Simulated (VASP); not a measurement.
# LaAs (Fm-3m) in VASP: notebook

Runs on LaAs. Level: PBEsol. Tasks: vibrations by perturbation theory.

All numbers are computed with VASP 6.6.1; they aren't measurements. Logs are shortened: lines on timing, memory, paths and dates and some standing lists are left out, and cuts for length are marked.

## 1. The cell of the first run

It takes space group Fm-3m (No. 225, cubic). The conventional cell has a = 6.049 Å, b = 6.049 Å, c = 6.049 Å, α = 90.00°, β = 90.00°, γ = 90.00°. Within 4.0 Å of La (site symmetry m-3m) lie 6 As at 3.02 Å. As (site symmetry m-3m) has 6 La at 3.02 Å within 4.0 Å.

## 2. Vibrations by perturbation theory, PBEsol (27.67 Å³/atom)

Contents of INCAR:

```
SYSTEM = LaAs
ALGO = Normal
EDIFF = 1E-8
ENCUT = 520
GGA = PS
IBRION = 8
ISIF = 2
ISMEAR = -1
LASPH = .True.
LCHARG = .False.
LREAL = .False.
LWAVE = .False.
NELM = 80
NSW = 1
PREC = Accurate
SIGMA = 0.08
```

Contents of KPOINTS:

```
k-points
0
Gamma
  10 10 10
  0 0 0
```

Contents of POSCAR:

```
LaAs
1.0
    0.0000000000      3.0246795405      3.0246795405
    3.0246795405      0.0000000000      3.0246795405
    3.0246795405      3.0246795405      0.0000000000
La As
1 1
Direct
    0.5000000000      0.5000000000      0.5000000000
    0.0000000000      0.0000000000      0.0000000000
```

Potentials or basis: VASP PAW PBE potentials, release 64 (La, As).

The run is started by

```console
$ cat potpaw_PBE.64/La/POTCAR potpaw_PBE.64/As/POTCAR > POTCAR
$ mpirun -np 1 vasp_std > vasp.out
```

OUTCAR:

```text
SYSTEM = LaAs
   EDIFF = 1E-8
   ENCUT = 520
   GGA = PS
   IBRION = 8
   ISIF = 2
   ISMEAR = -1
   LASPH = .True.
   LREAL = .False.
   NELM = 80
   NSW = 1
   PREC = Accurate

 ion  position               nearest neighbor table
   1  0.500  0.500  0.500-   2 3.02   2 3.02   2 3.02   2 3.02   2 3.02   2 3.02
   2  0.000  0.000  0.000-   1 3.02   1 3.02   1 3.02   1 3.02   1 3.02   1 3.02

  LATTYP: Found a face centered cubic cell.
 ALAT       =     6.0493590810

  Lattice vectors:

 A1 = (   0.0000000000,   3.0246795405,   3.0246795405)
 A2 = (   3.0246795405,   0.0000000000,   3.0246795405)
 A3 = (   3.0246795405,   3.0246795405,   0.0000000000)

Analysis of symmetry for initial positions (statically):
=====================================================================
 Subroutine PRICEL returns:
 Original cell was already a primitive cell.

 Routine SETGRP: Setting up the symmetry group for a
 face centered cubic supercell.

 Subroutine GETGRP returns: Found 48 space group operations
 (whereof 48 operations were pure point group operations)
 out of a pool of 48 trial point group operations.

The static configuration has the point symmetry O_h .

Analysis of symmetry for dynamics (positions and initial velocities):
=====================================================================
 Subroutine PRICEL returns:
 Original cell was already a primitive cell.

 Routine SETGRP: Setting up the symmetry group for a
 face centered cubic supercell.

 Subroutine GETGRP returns: Found 48 space group operations
 (whereof 48 operations were pure point group operations)
 out of a pool of 48 trial point group operations.

The dynamic configuration has the point symmetry O_h .

 Subroutine INISYM returns: Found 48 space group operations
 (whereof 48 operations are pure point group operations),
 and found     1 'primitive' translations

----------------------------------------------------------------------------------------

                                     Primitive cell

  volume of cell :      55.3437

  direct lattice vectors                    reciprocal lattice vectors
     0.000000000  3.024679541  3.024679541    -0.165306768  0.165306768  0.165306768
     3.024679541  0.000000000  3.024679541     0.165306768 -0.165306768  0.165306768
     3.024679541  3.024679541  0.000000000     0.165306768  0.165306768 -0.165306768

  length of vectors
     4.277542828  4.277542828  4.277542828     0.286319722  0.286319722  0.286319722

  position of ions in fractional coordinates (direct lattice)
     0.500000000  0.500000000  0.500000000
     0.000000000  0.000000000  0.000000000

  ion indices of the primitive-cell ions
   primitive index   ion index
                 1           1
                 2           2

----------------------------------------------------------------------------------------

 KPOINTS: k-points

Automatic generation of k-mesh.
 Grid dimensions read from file:
 generate k-points for:   10   10   10

 Generating k-lattice:

  Cartesian coordinates                     Fractional coordinates (reciprocal lattice)
    -0.016530677  0.016530677  0.016530677     0.100000000  0.000000000  0.000000000
     0.016530677 -0.016530677  0.016530677     0.000000000  0.100000000  0.000000000
     0.016530677  0.016530677 -0.016530677     0.000000000  0.000000000  0.100000000

  Length of vectors
     0.028631972  0.028631972  0.028631972

  Shift w.r.t. Gamma in fractional coordinates (k-lattice)
     0.000000000  0.000000000  0.000000000

 Subroutine IBZKPT returns following result:
 ===========================================

 Found     47 irreducible k-points:

 Following reciprocal coordinates:
            Coordinates               Weight
  0.000000  0.000000  0.000000      1.000000
  0.100000  0.000000  0.000000      8.000000
  0.200000  0.000000  0.000000      8.000000
  0.300000  0.000000  0.000000      8.000000
  0.400000  0.000000  0.000000      8.000000
  0.500000  0.000000  0.000000      4.000000
[... 16 lines left out ...]
  0.300000  0.300000  0.000000      6.000000
  0.400000  0.300000  0.000000     24.000000
 [... further k-points ...]
   k-points           NKPTS =     47   k-points in BZ     NKDIM =     47   number of bands    NBANDS=     12
   number of dos      NEDOS =    301   number of ions     NIONS =      2
   total plane-waves  NPLWV =  32768
   dimension x,y,z NGX =    32 NGY =   32 NGZ =   32
   dimension x,y,z NGXF=    64 NGYF=   64 NGZF=   64
   ions per type =               1   1
   NGX,Y,Z   is equivalent  to a cutoff of  12.44, 12.44, 12.44 a.u.
   NGXF,Y,Z  is equivalent  to a cutoff of  24.87, 24.87, 24.87 a.u.
 SYSTEM =  LaAs
   PREC   = accura    normal or accurate (medium, high low for compatibility)
   ISTART =      0    job   : 0-new  1-cont  2-samecut
   ICHARG =      2    charge: 1-file 2-atom 10-const
   ISPIN  =      1    spin polarized calculation?
   LNONCOLLINEAR =      F non collinear calculations
   LSORBIT =      F    spin-orbit coupling
   LASPH  =      T    aspherical Exc in radial PAW
   ENCUT  =  520.0 eV  38.22 Ry    6.18 a.u.   7.95  7.95  7.95*2*pi/ulx,y,z
   NELM   =     80;   NELMIN=  2; NELMDL= -5     # of ELM steps
   EDIFF  = 0.1E-07   stopping-criterion for ELM
   LREAL  =      F    real-space projection
   EDIFFG = 0.1E-06   stopping-criterion for IOM
   NSW    =      1    number of steps for IOM
   IBRION =      8    ionic relax: 0-MD 1-quasi-New 2-CG
   NFREE  =      0    steps in history (QN), initial steepest desc. (CG)
   ISIF   =      2    stress and relaxation
   ISYM   =      2    0-nonsym 1-usesym 2-fastsym
   POTIM  = 0.5000    time-step for ionic-motion
   TEBEG  =    0.0;   TEEND  =   0.0 temperature during run
   PSTRESS=    0.0 pullay stress
   NELECT =      16.0000    total number of electrons
   NUPDOWN=      -1.0000    fix difference up-down
   EMIN   =  10.00;   EMAX   =-10.00  energy-range for DOS
   EFERMI =   0.00;   METHOD = LEGACY
   ISMEAR =    -1;   SIGMA  =   0.08  broadening in eV -4-tet -1-fermi 0-gaus
   EFERMI_NEDOS =   21; number of points for ismear=-14 and -15
   IALGO  =     38    algorithm
   IMIX   =      4    mixing-type and parameters
     AMIX     =   0.40;   BMIX     =  1.00
     AMIX_MAG =   1.60;   BMIX_MAG =  1.00
  volume/ion in A,a.u.               =      27.67       186.74
  Fermi-wavevector in a.u.,A,eV,Ry     =   1.082494  2.045617 15.943212  1.171793
  Thomas-Fermi vector in A             =   2.218537
   LORBIT       =      0    0 simple, 1 ext, 2 COOP (PROOUT), +10 PAW based schemes
   GGA     = PS    functional components
   LHFCALC =     F    Hartree Fock is set to
   AEXX    =    0.0000 exact exchange contribution
   IVDW    =     0    specifies the selected vdW correction
   LEPSILON=     F    determine dielectric tensor
   LRPA    =     F    only Hartree local field effects (RPA)
 non-spin polarized calculation
  energy-cutoff  :      520.00
  volume of cell :       55.34
 maximum number of plane-waves:      1524
   NGX = 15   NGY = 15   NGZ = 15

--------------------------------------- Ionic step        1  -------------------------------------------

 number of electron      15.9999998 magnetization

 Free energy of the ion-electron system (eV)
  ---------------------------------------------------
  ext. energy  EPLUGINS =         0.00000000
  ---------------------------------------------------
  free energy    TOTEN  =       -13.52443252 eV

  energy without entropy =      -13.51896938  energy(sigma->0) =      -13.52170095

 E-fermi :   6.3279     XC(G=0):  -9.9925

 val. band max:        6.2620471602   @ k =   0.1000   0.1000   0.0000
 cond. band min:       6.4452638761   @ k =   0.0000   0.0000   0.0000
 fundamental gap:      0.1832167159
 Fermi energy:         6.3278838066

 k-point     1 :       0.0000    0.0000    0.0000
  band No.  band energies     occupation
      1     -25.5258      2.00000
      2      -9.0869      2.00000
      3      -9.0869      2.00000
      4      -9.0869      2.00000
      5      -3.6805      2.00000
      6       6.4453      0.37472
      7       6.4453      0.37472
      8       6.4453      0.37472
      9       7.9194      0.00000
     10       7.9194      0.00000
     11       7.9194      0.00000
     12       8.9065      0.00000
[... 331 lines left out ...]
 k-point    24 :       0.4000    0.3000    0.0000
  band No.  band energies     occupation
      1     -25.4729      2.00000
      2      -9.5579      2.00000
      3      -9.2590      2.00000
      4      -9.2390      2.00000
      5      -3.0398      2.00000
      6       4.3739      2.00000
      7       5.5813      1.99982
      8       5.8661      1.99380
      9       6.7363      0.01206
     10       9.1853      0.00000
     11       9.2247      0.00000
     12       9.2764      0.00000

 [... further k-points ...]

------------------------ aborting loop because EDIFF is reached ----------------------------------------

  FORCE on cell =-STRESS in cart. coord.  units (eV):
  Direction    XX          YY          ZZ          XY          YZ          ZX
  --------------------------------------------------------------------------------------
  -------------------------------------------------------------------------------------
  Total        0.7897889      0.7897889      0.7897889      0.0000000      0.0000000     -0.0000000
  in kB       22.8640685     22.8640685     22.8640685      0.0000000      0.0000000     -0.0000000
  external PRESSURE =      22.8640685 kB  Pullay stress =       0.0000000 kB

 VOLUME and BASIS-vectors are now :
 -----------------------------------------------------------------------------
  energy-cutoff  :      520.00
  volume of cell :       55.34
      direct lattice vectors                 reciprocal lattice vectors
     0.000000000  3.024679541  3.024679541    -0.165306768  0.165306768  0.165306768
     3.024679541  0.000000000  3.024679541     0.165306768 -0.165306768  0.165306768
     3.024679541  3.024679541  0.000000000     0.165306768  0.165306768 -0.165306768

 POSITION                                       TOTAL-FORCE (eV/Angst)
 -----------------------------------------------------------------------------------
      3.02468      3.02468      3.02468         0.000000      0.000000      0.000000
      0.00000      0.00000      0.00000        -0.000000     -0.000000     -0.000000
 -----------------------------------------------------------------------------------
    total drift:                                0.000000     -0.000000      0.000000

  FREE ENERGIE OF THE ION-ELECTRON SYSTEM (eV)
  ---------------------------------------------------
  free  energy   TOTEN  =       -13.5244325195 eV

  energy  without entropy=      -13.5189693776  energy(sigma->0) =      -13.52170095

[... ionic steps 2 to 3 ...]

--------------------------------------- Ionic step        4  -------------------------------------------

------------------------ aborting loop because EDIFF is reached ----------------------------------------

[... ionic steps 5 to 6 ...]

--------------------------------------- Ionic step        7  -------------------------------------------

 Free energy of the ion-electron system (eV)
  ---------------------------------------------------
  ---------------------------------------------------
  free energy    TOTEN  =        -0.04808108 eV

  energy without entropy =       -0.04808108

------------------------ aborting loop because EDIFF is reached ----------------------------------------

 INTERNAL STRAIN TENSOR  FOR ION    2  DIRECTION 1   (eV/Angst):
 -----------------------------------------------------------------------------
    -0.01140  0.00000  0.00000
     0.00000 -0.00116  0.00000
    -0.00000  0.00000 -0.00116

 INTERNAL STRAIN TENSOR FOR ION    2 for displacements in x,y,z  (eV/Angst):
          X           Y           Z          XY          YZ          ZX
  --------------------------------------------------------------------------------
  x     0.00000     0.00000     0.00000     0.00000     0.00000     0.00000
  y     0.00000     0.00000     0.00000     0.00000     0.00000     0.00000
  z     0.00000     0.00000     0.00000     0.00000     0.00000     0.00000

 SECOND DERIVATIVES (NOT SYMMETRIZED)
 ------------------------------------
               1X          1Y          1Z          2X          2Y          2Z
  1X    -3.559235    0.000000    0.000000    3.559235    0.000000    0.000000
  1Y     0.000000   -3.559235    0.000000    0.000000    3.559235    0.000000
  1Z     0.000000    0.000000   -3.559235    0.000000    0.000000    3.559235
  2X     3.536905    0.000000    0.000000   -3.536905    0.000000    0.000000
  2Y     0.000000    3.536905    0.000000    0.000000   -3.536905    0.000000
  2Z     0.000000    0.000000    3.536905    0.000000    0.000000   -3.536905

 Eigenvectors and eigenvalues of the dynamical matrix
 ----------------------------------------------------

   1 f  =    4.219035 THz    26.508979 2PiTHz  140.731861 cm-1    17.448519 meV
             X         Y         Z           dx          dy          dz
      3.024680  3.024680  3.024680    -0.593152    0.000000    0.000000
      0.000000  0.000000  0.000000     0.805091    0.000000    0.000000
[... 21 lines left out ...]
   6 f/i=    0.006340 THz     0.039836 2PiTHz    0.211484 cm-1     0.026221 meV
             X         Y         Z           dx          dy          dz
      3.024680  3.024680  3.024680    -0.805091    0.000000    0.000000
      0.000000  0.000000  0.000000    -0.593152    0.000000    0.000000

--------------------------------------------------------------------------------------------------------

 ELASTIC MODULI CONTR FROM IONIC RELAXATION (kBar)
 Direction    XX          YY          ZZ          XY          YZ          ZX
 --------------------------------------------------------------------------------
 XX           0.0000      0.0000      0.0000      0.0000      0.0000      0.0000
 YY           0.0000      0.0000      0.0000      0.0000      0.0000      0.0000
 ZZ           0.0000      0.0000      0.0000      0.0000      0.0000      0.0000
 XY           0.0000      0.0000      0.0000      0.0000      0.0000      0.0000
 YZ           0.0000      0.0000      0.0000      0.0000      0.0000      0.0000
 ZX           0.0000      0.0000      0.0000      0.0000      0.0000      0.0000
 --------------------------------------------------------------------------------
```

Wall time 7.5 min (1 thread of Oxide Virtual Turin-like, shared host); peak memory 0.31 GiB.

Results:

```yaml
Highest_phonon_frequency_at_Γ: 141 cm⁻¹
```

Phonon frequencies in cm⁻¹ (negative: imaginary):
```csv
q point,frequencies
"(0.000, 0.000, 0.000)",0 0 0 141 141 141
```

Caveat: the cell stands under pressure or tension, which shifts response properties; the PAW data sets were made with another functional, which shifts forces and pressure a little; spin-orbit coupling is left out, which moves the levels of the heavy elements.

(Part 1 of 2 ends here.)
